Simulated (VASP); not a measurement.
# TiOs (Pm-3m) in VASP: notebook

The runs below take TiOs through single point, with r2SCAN.

All numbers are computed with VASP 6.6.1; they aren't measurements. Logs are shortened: lines on timing, memory, paths and dates and some standing lists are left out, and cuts for length are marked.

### Step 1. The cell of the first run

It takes space group Pm-3m (No. 221, cubic). Conventional cell: a = 2.988 Å, b = 2.988 Å, c = 2.988 Å, α = 90.00°, β = 90.00°, γ = 90.00°. Ti (site symmetry m-3m) has 8 Os at 2.59 Å and 6 Ti at 2.99 Å within 3.4 Å. Within 3.4 Å of Os (site symmetry m-3m) lie 8 Ti at 2.59 Å and 6 Os at 2.99 Å.

### Step 2. Single point, r2SCAN (equal strain along all axes, cell held: -3.0 %)

POSCAR

```
TiOs
1.0
    2.9884946174      0.0000000000      0.0000000000
    0.0000000000      2.9884946174      0.0000000000
    0.0000000000      0.0000000000      2.9884946174
Ti Os
1 1
Direct
    0.5000000000      0.5000000000      0.5000000000
    0.0000000000      0.0000000000      0.0000000000
```

INCAR.step1

```
SYSTEM = TiOs
  PREC = Accurate
  ENCUT = 520
  ISMEAR = 0
  SIGMA = 0.1
  LREAL = .False.
  LASPH = .True.
  NELM = 100
  NBANDS = 17
  GGA = PE
  ALGO = Normal
  EDIFF = 1E-4
  LWAVE = .True.
  LCHARG = .False.
```

INCAR.step2

```
SYSTEM = TiOs
  PREC = Accurate
  ENCUT = 520
  EDIFF = 1E-6
  ISMEAR = 0
  SIGMA = 0.1
  LREAL = .False.
  LASPH = .True.
  NELM = 100
  ALGO = Normal
  ISIF = 2
  LWAVE = .False.
  LCHARG = .False.
  METAGGA = R2SCAN
  LMIXTAU = .True.
  NBANDS = 17
  ISTART = 1
```

KPOINTS

```
regular mesh
0
Gamma
  14 14 14
  0 0 0
```

Potentials or basis: VASP PAW PBE potentials, release 64 (Ti_sv, Os).

On the command line:

```bash
$ cat potpaw_PBE.64/Ti_sv/POTCAR potpaw_PBE.64/Os/POTCAR > POTCAR
$ cp INCAR.step1 INCAR
$ mpirun -np 1 vasp_std > vasp.out
$ cp INCAR.step2 INCAR
$ mpirun -np 1 vasp_std > vasp.out
```

OUTCAR:

```text
SYSTEM = TiOs
   PREC = Accurate
   ENCUT = 520
   EDIFF = 1E-6
   ISMEAR = 0
   LREAL = .False.
   LASPH = .True.
   NELM = 100
   ISIF = 2
   METAGGA = R2SCAN
   ISTART = 1

 ion  position               nearest neighbor table
   1  0.500  0.500  0.500-   2 2.59   2 2.59   2 2.59   2 2.59   2 2.59   2 2.59   2 2.59   2 2.59

   2  0.000  0.000  0.000-   1 2.59   1 2.59   1 2.59   1 2.59   1 2.59   1 2.59   1 2.59   1 2.59

  LATTYP: Found a simple cubic cell.
 ALAT       =     2.9884946174

  Lattice vectors:

 A1 = (   2.9884946174,   0.0000000000,   0.0000000000)
 A2 = (   0.0000000000,   2.9884946174,   0.0000000000)
 A3 = (   0.0000000000,   0.0000000000,   2.9884946174)

Analysis of symmetry for initial positions (statically):
=====================================================================
 Subroutine PRICEL returns:
 Original cell was already a primitive cell.

 Routine SETGRP: Setting up the symmetry group for a
 simple cubic supercell.

 Subroutine GETGRP returns: Found 48 space group operations
 (whereof 48 operations were pure point group operations)
 out of a pool of 48 trial point group operations.

The static configuration has the point symmetry O_h .

Analysis of symmetry for dynamics (positions and initial velocities):
=====================================================================
 Subroutine PRICEL returns:
 Original cell was already a primitive cell.

 Routine SETGRP: Setting up the symmetry group for a
 simple cubic supercell.

 Subroutine GETGRP returns: Found 48 space group operations
 (whereof 48 operations were pure point group operations)
 out of a pool of 48 trial point group operations.

The dynamic configuration has the point symmetry O_h .

 Subroutine INISYM returns: Found 48 space group operations
 (whereof 48 operations are pure point group operations),
 and found     1 'primitive' translations

----------------------------------------------------------------------------------------

                                     Primitive cell

  volume of cell :      26.6905

  direct lattice vectors                    reciprocal lattice vectors
     2.988494617  0.000000000  0.000000000     0.334616631  0.000000000  0.000000000
     0.000000000  2.988494617  0.000000000     0.000000000  0.334616631  0.000000000
     0.000000000  0.000000000  2.988494617     0.000000000  0.000000000  0.334616631

[... 75 lines left out ...]
   ISTART =      1    job   : 0-new  1-cont  2-samecut
   ICHARG =      0    charge: 1-file 2-atom 10-const
   ISPIN  =      1    spin polarized calculation?
   LNONCOLLINEAR =      F non collinear calculations
   LSORBIT =      F    spin-orbit coupling
   LASPH  =      T    aspherical Exc in radial PAW
   ENCUT  =  520.0 eV  38.22 Ry    6.18 a.u.   5.56  5.56  5.56*2*pi/ulx,y,z
   NELM   =    100;   NELMIN=  2; NELMDL=  0     # of ELM steps
   EDIFF  = 0.1E-05   stopping-criterion for ELM
   LREAL  =      F    real-space projection
   EDIFFG = 0.1E-04   stopping-criterion for IOM
   NSW    =      0    number of steps for IOM
   IBRION =     -1    ionic relax: 0-MD 1-quasi-New 2-CG
   NFREE  =      0    steps in history (QN), initial steepest desc. (CG)
   ISIF   =      2    stress and relaxation
   ISYM   =      2    0-nonsym 1-usesym 2-fastsym
   POTIM  = 0.5000    time-step for ionic-motion
   TEBEG  =    0.0;   TEEND  =   0.0 temperature during run
   PSTRESS=    0.0 pullay stress
   NELECT =      20.0000    total number of electrons
   NUPDOWN=      -1.0000    fix difference up-down
   EMIN   =  10.00;   EMAX   =-10.00  energy-range for DOS
   EFERMI =   0.00;   METHOD = LEGACY
   ISMEAR =     0;   SIGMA  =   0.10  broadening in eV -4-tet -1-fermi 0-gaus
   EFERMI_NEDOS =   21; number of points for ismear=-14 and -15
   IALGO  =     38    algorithm
   IMIX   =      4    mixing-type and parameters
     AMIX     =   0.40;   BMIX     =  1.00
     AMIX_MAG =   1.60;   BMIX_MAG =  1.00
  volume/ion in A,a.u.               =      13.35        90.06
  Fermi-wavevector in a.u.,A,eV,Ry     =   1.486959  2.809945 30.083125  2.211047
  Thomas-Fermi vector in A             =   2.600180
   LORBIT       =      0    0 simple, 1 ext, 2 COOP (PROOUT), +10 PAW based schemes
   METAGGA = R2SCAN    functional components
   LHFCALC =     F    Hartree Fock is set to
   AEXX    =    0.0000 exact exchange contribution
   IVDW    =     0    specifies the selected vdW correction
   LEPSILON=     F    determine dielectric tensor
   LRPA    =     F    only Hartree local field effects (RPA)
 non-spin polarized calculation
 Gauss-broadening in eV      SIGMA  =   0.10
  energy-cutoff  :      520.00
  volume of cell :       26.69
 maximum number of plane-waves:       739
 NGX is ok and might be reduce to    24
   NGX = 11   NGY = 11   NGZ = 11

 number of electron      19.9999995 magnetization

 Free energy of the ion-electron system (eV)
  ---------------------------------------------------
  ext. energy  EPLUGINS =         0.00000000
  ---------------------------------------------------
  free energy    TOTEN  =       -67.38848404 eV

  energy without entropy =      -67.38636485  energy(sigma->0) =      -67.38742444

 E-fermi :  10.6133     XC(G=0): -14.8031

 val. band max:       10.6001864557   @ k =   0.5000   0.4286   0.0000
 cond. band min:      10.6235754352   @ k =   0.5000   0.3571   0.0000
 fundamental gap:      0.0233889795
 Fermi energy:        10.6132586031

 k-point     1 :       0.0000    0.0000    0.0000
  band No.  band energies     occupation
      1     -48.6240      2.00000
      2     -23.7108      2.00000
      3     -23.7108      2.00000
      4     -23.7108      2.00000
      5       1.1343      2.00000
      6       4.3739      2.00000
[... 457 lines left out ...]
      4     -23.6949      2.00000
      5       4.0715      2.00000
      6       5.6806      2.00000
[... 9 lines left out ...]
     16      16.5915      0.00000
     17      23.0097      0.00000

 [... further k-points ...]
[... 5 lines left out ...]
  --------------------------------------------------------------------------------------
  -------------------------------------------------------------------------------------
  Total        5.1233340      5.1233340      5.1233340      0.0000000     -0.0000000      0.0000000
  in kB      307.5429782    307.5429782    307.5429782      0.0000000     -0.0000000      0.0000000
  external PRESSURE =     307.5429782 kB  Pullay stress =       0.0000000 kB

 VOLUME and BASIS-vectors are now :
 -----------------------------------------------------------------------------
  energy-cutoff  :      520.00
  volume of cell :       26.69
      direct lattice vectors                 reciprocal lattice vectors
     2.988494617  0.000000000  0.000000000     0.334616631  0.000000000  0.000000000
     0.000000000  2.988494617  0.000000000     0.000000000  0.334616631  0.000000000
     0.000000000  0.000000000  2.988494617     0.000000000  0.000000000  0.334616631

 POSITION                                       TOTAL-FORCE (eV/Angst)
 -----------------------------------------------------------------------------------
      1.49425      1.49425      1.49425         0.000000      0.000000      0.000000
      0.00000      0.00000      0.00000         0.000000      0.000000      0.000000
 -----------------------------------------------------------------------------------
    total drift:                                0.000000      0.000000     -0.000000

  FREE ENERGIE OF THE ION-ELECTRON SYSTEM (eV)
  ---------------------------------------------------
  free  energy   TOTEN  =       -67.3884840408 eV

  energy  without entropy=      -67.3863648464  energy(sigma->0) =      -67.38742444
```

Wall time 95 s (1 thread of Intel Xeon 8259CL, shared host); peak memory 0.19 GiB.

Results:

```
Free energy            : -67.3885 eV
Pressure               : 30.8 GPa
Band gap on the k mesh : zero (bands 10 and 11 overlap by 1.72 eV)
```

Levels at points of the mesh, in eV from the Fermi level:
| k point | band 7 | band 8 | band 9 | band 10 | band 11 | band 12 | band 13 | band 14 |
| --- | --- | --- | --- | --- | --- | --- | --- | --- |
| (0.00, 0.00, 0.00) | -6.24 | -1.63 | -1.63 | -1.63 | 2.26 | 2.26 | 4.26 | 4.26 |
| (0.50, 0.00, 0.00) | -3.73 | -2.02 | -2.02 | -1.09 | -0.22 | 0.70 | 0.70 | 2.22 |
| (0.50, 0.50, 0.00) | -3.83 | -3.83 | 1.04 | 1.04 | 1.45 | 1.61 | 2.57 | 3.50 |
| (0.50, 0.50, 0.50) | -4.34 | -1.85 | -1.85 | -1.85 | 1.76 | 1.76 | 3.60 | 3.60 |

Caveat: the cell differs from its parent crystal (equal strain along all axes, cell held: -3.0 %); the cell stands under pressure; the PAW data sets were made with another functional, which shifts forces and pressure a little; spin-orbit coupling is left out, which moves the levels of the heavy elements.

### Step 3. Single point, r2SCAN (equal strain along all axes, cell held: -2.0 %)

POSCAR

```
TiOs
1.0
    3.0193038403      0.0000000000      0.0000000000
    0.0000000000      3.0193038403      0.0000000000
    0.0000000000      0.0000000000      3.0193038403
Ti Os
1 1
Direct
    0.5000000000      0.5000000000      0.5000000000
    0.0000000000      0.0000000000      0.0000000000
```

INCAR.step1

```
PREC     = Accurate       # precision mode
ENCUT    = 520            # plane-wave cutoff, eV
ISMEAR   = 0              # smearing method
SIGMA    = 0.1            # smearing width, eV
LREAL    = False          # projectors in reciprocal space
LASPH    = True           # aspherical terms in the spheres
NELM     = 80             # most SCF steps
NBANDS   = 17             # bands
GGA      = PE             # functional
ALGO     = Normal         # electronic algorithm
EDIFF    = 1E-4           # SCF threshold, eV
LWAVE    = True           # write WAVECAR
LCHARG   = False          # write CHGCAR
```

INCAR.step2

```
PREC     = Accurate       # precision mode
ENCUT    = 520            # plane-wave cutoff, eV
EDIFF    = 1E-6           # SCF threshold, eV
ISMEAR   = 0              # smearing method
SIGMA    = 0.1            # smearing width, eV
LREAL    = False          # projectors in reciprocal space
LASPH    = True           # aspherical terms in the spheres
NELM     = 80             # most SCF steps
ALGO     = Normal         # electronic algorithm
ISIF     = 2              # what is computed and relaxed
LWAVE    = False          # write WAVECAR
LCHARG   = True           # write CHGCAR
METAGGA  = R2SCAN         # meta-GGA
LMIXTAU  = True         
LELF     = True           # ELF
LVHAR    = True         
NBANDS   = 17             # bands
ISTART   = 1
```

KPOINTS

```
Automatic mesh
0
Gamma
  14 14 14
```

Potentials or basis: VASP PAW PBE potentials, release 64 (Ti_sv, Os).

On the command line:

```bash
$ cat potpaw_PBE.64/Ti_sv/POTCAR potpaw_PBE.64/Os/POTCAR > POTCAR
$ cp INCAR.step1 INCAR
$ mpirun -np 1 vasp_std > vasp.out
$ cp INCAR.step2 INCAR
$ mpirun -np 1 vasp_std > vasp.out
```

Wall time 94 s (1 thread of Intel Xeon 8259CL, shared host); peak memory 0.19 GiB.

The run converged. Its results:

| Item | Value |
| --- | --- |
| Free energy | -67.5191 eV |
| Pressure | 19.4 GPa |
| Band gap on the k mesh | zero (bands 10 and 11 overlap by 1.54 eV) |

Levels at points of the mesh, in eV from the Fermi level:
| k point | band 7 | band 8 | band 9 | band 10 | band 11 | band 12 | band 13 | band 14 |
| --- | --- | --- | --- | --- | --- | --- | --- | --- |
| (0.00, 0.00, 0.00) | -5.95 | -1.55 | -1.55 | -1.55 | 2.22 | 2.22 | 4.11 | 4.11 |
| (0.50, 0.00, 0.00) | -3.67 | -1.94 | -1.94 | -0.96 | -0.21 | 0.72 | 0.72 | 2.18 |
| (0.50, 0.50, 0.00) | -3.65 | -3.65 | 0.97 | 0.97 | 1.40 | 1.55 | 2.51 | 3.40 |
| (0.50, 0.50, 0.50) | -4.20 | -1.77 | -1.77 | -1.77 | 1.69 | 1.69 | 3.50 | 3.50 |

Caveat: the cell differs from its parent crystal (equal strain along all axes, cell held: -2.0 %); the cell stands under pressure; the PAW data sets were made with another functional, which shifts forces and pressure a little; spin-orbit coupling is left out, which moves the levels of the heavy elements.

### Step 4. Single point, r2SCAN (equal strain along all axes, cell held: -1.0 %)

POSCAR

```
TiOs
1.0
    3.0501130631      0.0000000000      0.0000000000
    0.0000000000      3.0501130631      0.0000000000
    0.0000000000      0.0000000000      3.0501130631
Ti Os
1 1
Direct
    0.5000000000      0.5000000000      0.5000000000
    0.0000000000      0.0000000000      0.0000000000
```

INCAR.step1

```
SYSTEM = TiOs
ALGO = Normal
EDIFF = 1E-4
ENCUT = 520
GGA = PE
ISMEAR = 0
LASPH = .TRUE.
LCHARG = .FALSE.
LREAL = .FALSE.
LWAVE = .TRUE.
NBANDS = 17
NELM = 100
PREC = Accurate
SIGMA = 0.1
```

INCAR.step2

```
SYSTEM = TiOs
ALGO = Normal
EDIFF = 1E-6
ENCUT = 520
ISIF = 2
ISMEAR = 0
ISTART = 1
LASPH = .TRUE.
LCHARG = .FALSE.
LMIXTAU = .TRUE.
LREAL = .FALSE.
LWAVE = .FALSE.
METAGGA = R2SCAN
NBANDS = 17
NELM = 100
PREC = Accurate
SIGMA = 0.1
```

KPOINTS

```
k-points
0
G
  14 14 14
  0 0 0
```

On the command line:

```bash
$ cat potpaw_PBE.64/Ti_sv/POTCAR potpaw_PBE.64/Os/POTCAR > POTCAR
$ cp INCAR.step1 INCAR
$ mpirun -np 1 vasp_std > vasp.out
$ cp INCAR.step2 INCAR
$ mpirun -np 1 vasp_std > vasp.out
```

Run time: 80 s. Hardware: 1 thread of Intel Xeon 8259CL, shared host; peak memory 0.2 GiB.

Results (log left out):

```
Free energy            : -67.5961 eV
Pressure               : 9.5 GPa
Band gap on the k mesh : zero (bands 10 and 11 overlap by 1.38 eV)
```

Levels at points of the mesh, in eV from the Fermi level:
```tsv
k point	band 8	band 9	band 10	band 11	band 12	band 13
(0.00, 0.00, 0.00)	-1.47	-1.47	-1.47	2.18	2.18	3.96
(0.50, 0.00, 0.00)	-1.86	-1.86	-0.84	-0.19	0.74	0.74
(0.50, 0.50, 0.00)	-3.48	0.90	0.90	1.36	1.50	2.45
(0.50, 0.50, 0.50)	-1.69	-1.69	-1.69	1.64	1.64	3.40
```

Caveat: the cell differs from its parent crystal (equal strain along all axes, cell held: -1.0 %); the cell stands under pressure; the PAW data sets were made with another functional, which shifts forces and pressure a little; spin-orbit coupling is left out, which moves the levels of the heavy elements.

### Step 5. Single point, r2SCAN (equal strain along all axes, cell held: +1.0 %)

POSCAR

```
TiOs
1.0
    3.1117315089      0.0000000000      0.0000000000
    0.0000000000      3.1117315089      0.0000000000
    0.0000000000      0.0000000000      3.1117315089
Ti Os
1 1
Direct
    0.5000000000      0.5000000000      0.5000000000
    0.0000000000      0.0000000000      0.0000000000
```

INCAR.step1

```
SYSTEM = TiOs
PREC = Accurate ; ENCUT = 520
ISMEAR = 0 ; SIGMA = 0.1
LREAL = .FALSE. ; LASPH = .TRUE.
NELM = 80 ; NBANDS = 17
GGA = PE ; ALGO = Normal
EDIFF = 1E-4 ; LWAVE = .TRUE.
LCHARG = .FALSE.
```

INCAR.step2

```
SYSTEM = TiOs
PREC = Accurate ; ENCUT = 520
EDIFF = 1E-6 ; ISMEAR = 0
SIGMA = 0.1 ; LREAL = .FALSE.
LASPH = .TRUE. ; NELM = 80
ALGO = Normal ; ISIF = 2
LWAVE = .FALSE. ; LCHARG = .TRUE.
METAGGA = R2SCAN ; LMIXTAU = .TRUE.
LELF = .TRUE. ; LVHAR = .TRUE.
NBANDS = 17 ; ISTART = 1
```

KPOINTS

```
Automatic mesh
0
G
  14 14 14
  0 0 0
```

On the command line:

```bash
$ cat potpaw_PBE.64/Ti_sv/POTCAR potpaw_PBE.64/Os/POTCAR > POTCAR
$ cp INCAR.step1 INCAR
$ mpirun -np 1 vasp_std > vasp.out
$ cp INCAR.step2 INCAR
$ mpirun -np 1 vasp_std > vasp.out
```

Run time: 68 s. Hardware: 1 thread of Intel Xeon 8259CL, shared host; peak memory 0.2 GiB.

Results (log left out):

| Quantity | Value |
| --- | --- |
| Free energy | -67.6079 eV |
| Pressure | -6.7 GPa |
| Band gap on the k mesh | zero (bands 10 and 11 overlap by 1.12 eV) |

Levels at points of the mesh, in eV from the Fermi level:
```tsv
k point	band 7	band 8	band 9	band 10	band 11	band 12	band 13	band 14
(0.00, 0.00, 0.00)	-5.18	-1.35	-1.35	-1.35	2.07	2.07	3.66	3.66
(0.50, 0.00, 0.00)	-3.49	-1.73	-1.73	-0.65	-0.19	0.73	0.73	2.03
(0.50, 0.50, 0.00)	-3.19	-3.19	0.77	0.77	1.25	1.38	2.30	3.10
(0.50, 0.50, 0.50)	-3.82	-1.56	-1.56	-1.56	1.50	1.50	3.18	3.18
```

Caveat: the cell differs from its parent crystal (equal strain along all axes, cell held: +1.0 %); the cell stands under tension; the PAW data sets were made with another functional, which shifts forces and pressure a little; spin-orbit coupling is left out, which moves the levels of the heavy elements.

### Step 6. Summary

| cell | gap on the mesh (eV) | pressure (GPa) |
| --- | --- | --- |
| a = 2.988 Å, 2 atoms | none | 30.8 |
| a = 3.019 Å, 2 atoms | none | 19.4 |
| a = 3.050 Å, 2 atoms | none | 9.5 |
| a = 3.112 Å, 2 atoms | none | -6.7 |

Alike in all rows: task single point; level r2SCAN; potentials or basis VASP PAW PBE potentials, release 64 (Ti_sv, Os); no spin polarisation; k mesh 14 × 14 × 14; cutoff (eV) 520; smearing gaussian 0.1 eV.

Caveats: the PAW data sets were made with another functional, which shifts forces and pressure a little; spin-orbit coupling is left out, which moves the levels of the heavy elements; the cell stands under pressure (at least some runs); the cell stands under tension (at least some runs).

Absolute energies hang on the potentials; compare differences alone.

The gap in the log of VASP goes by the Fermi energy; the results here count the filled bands.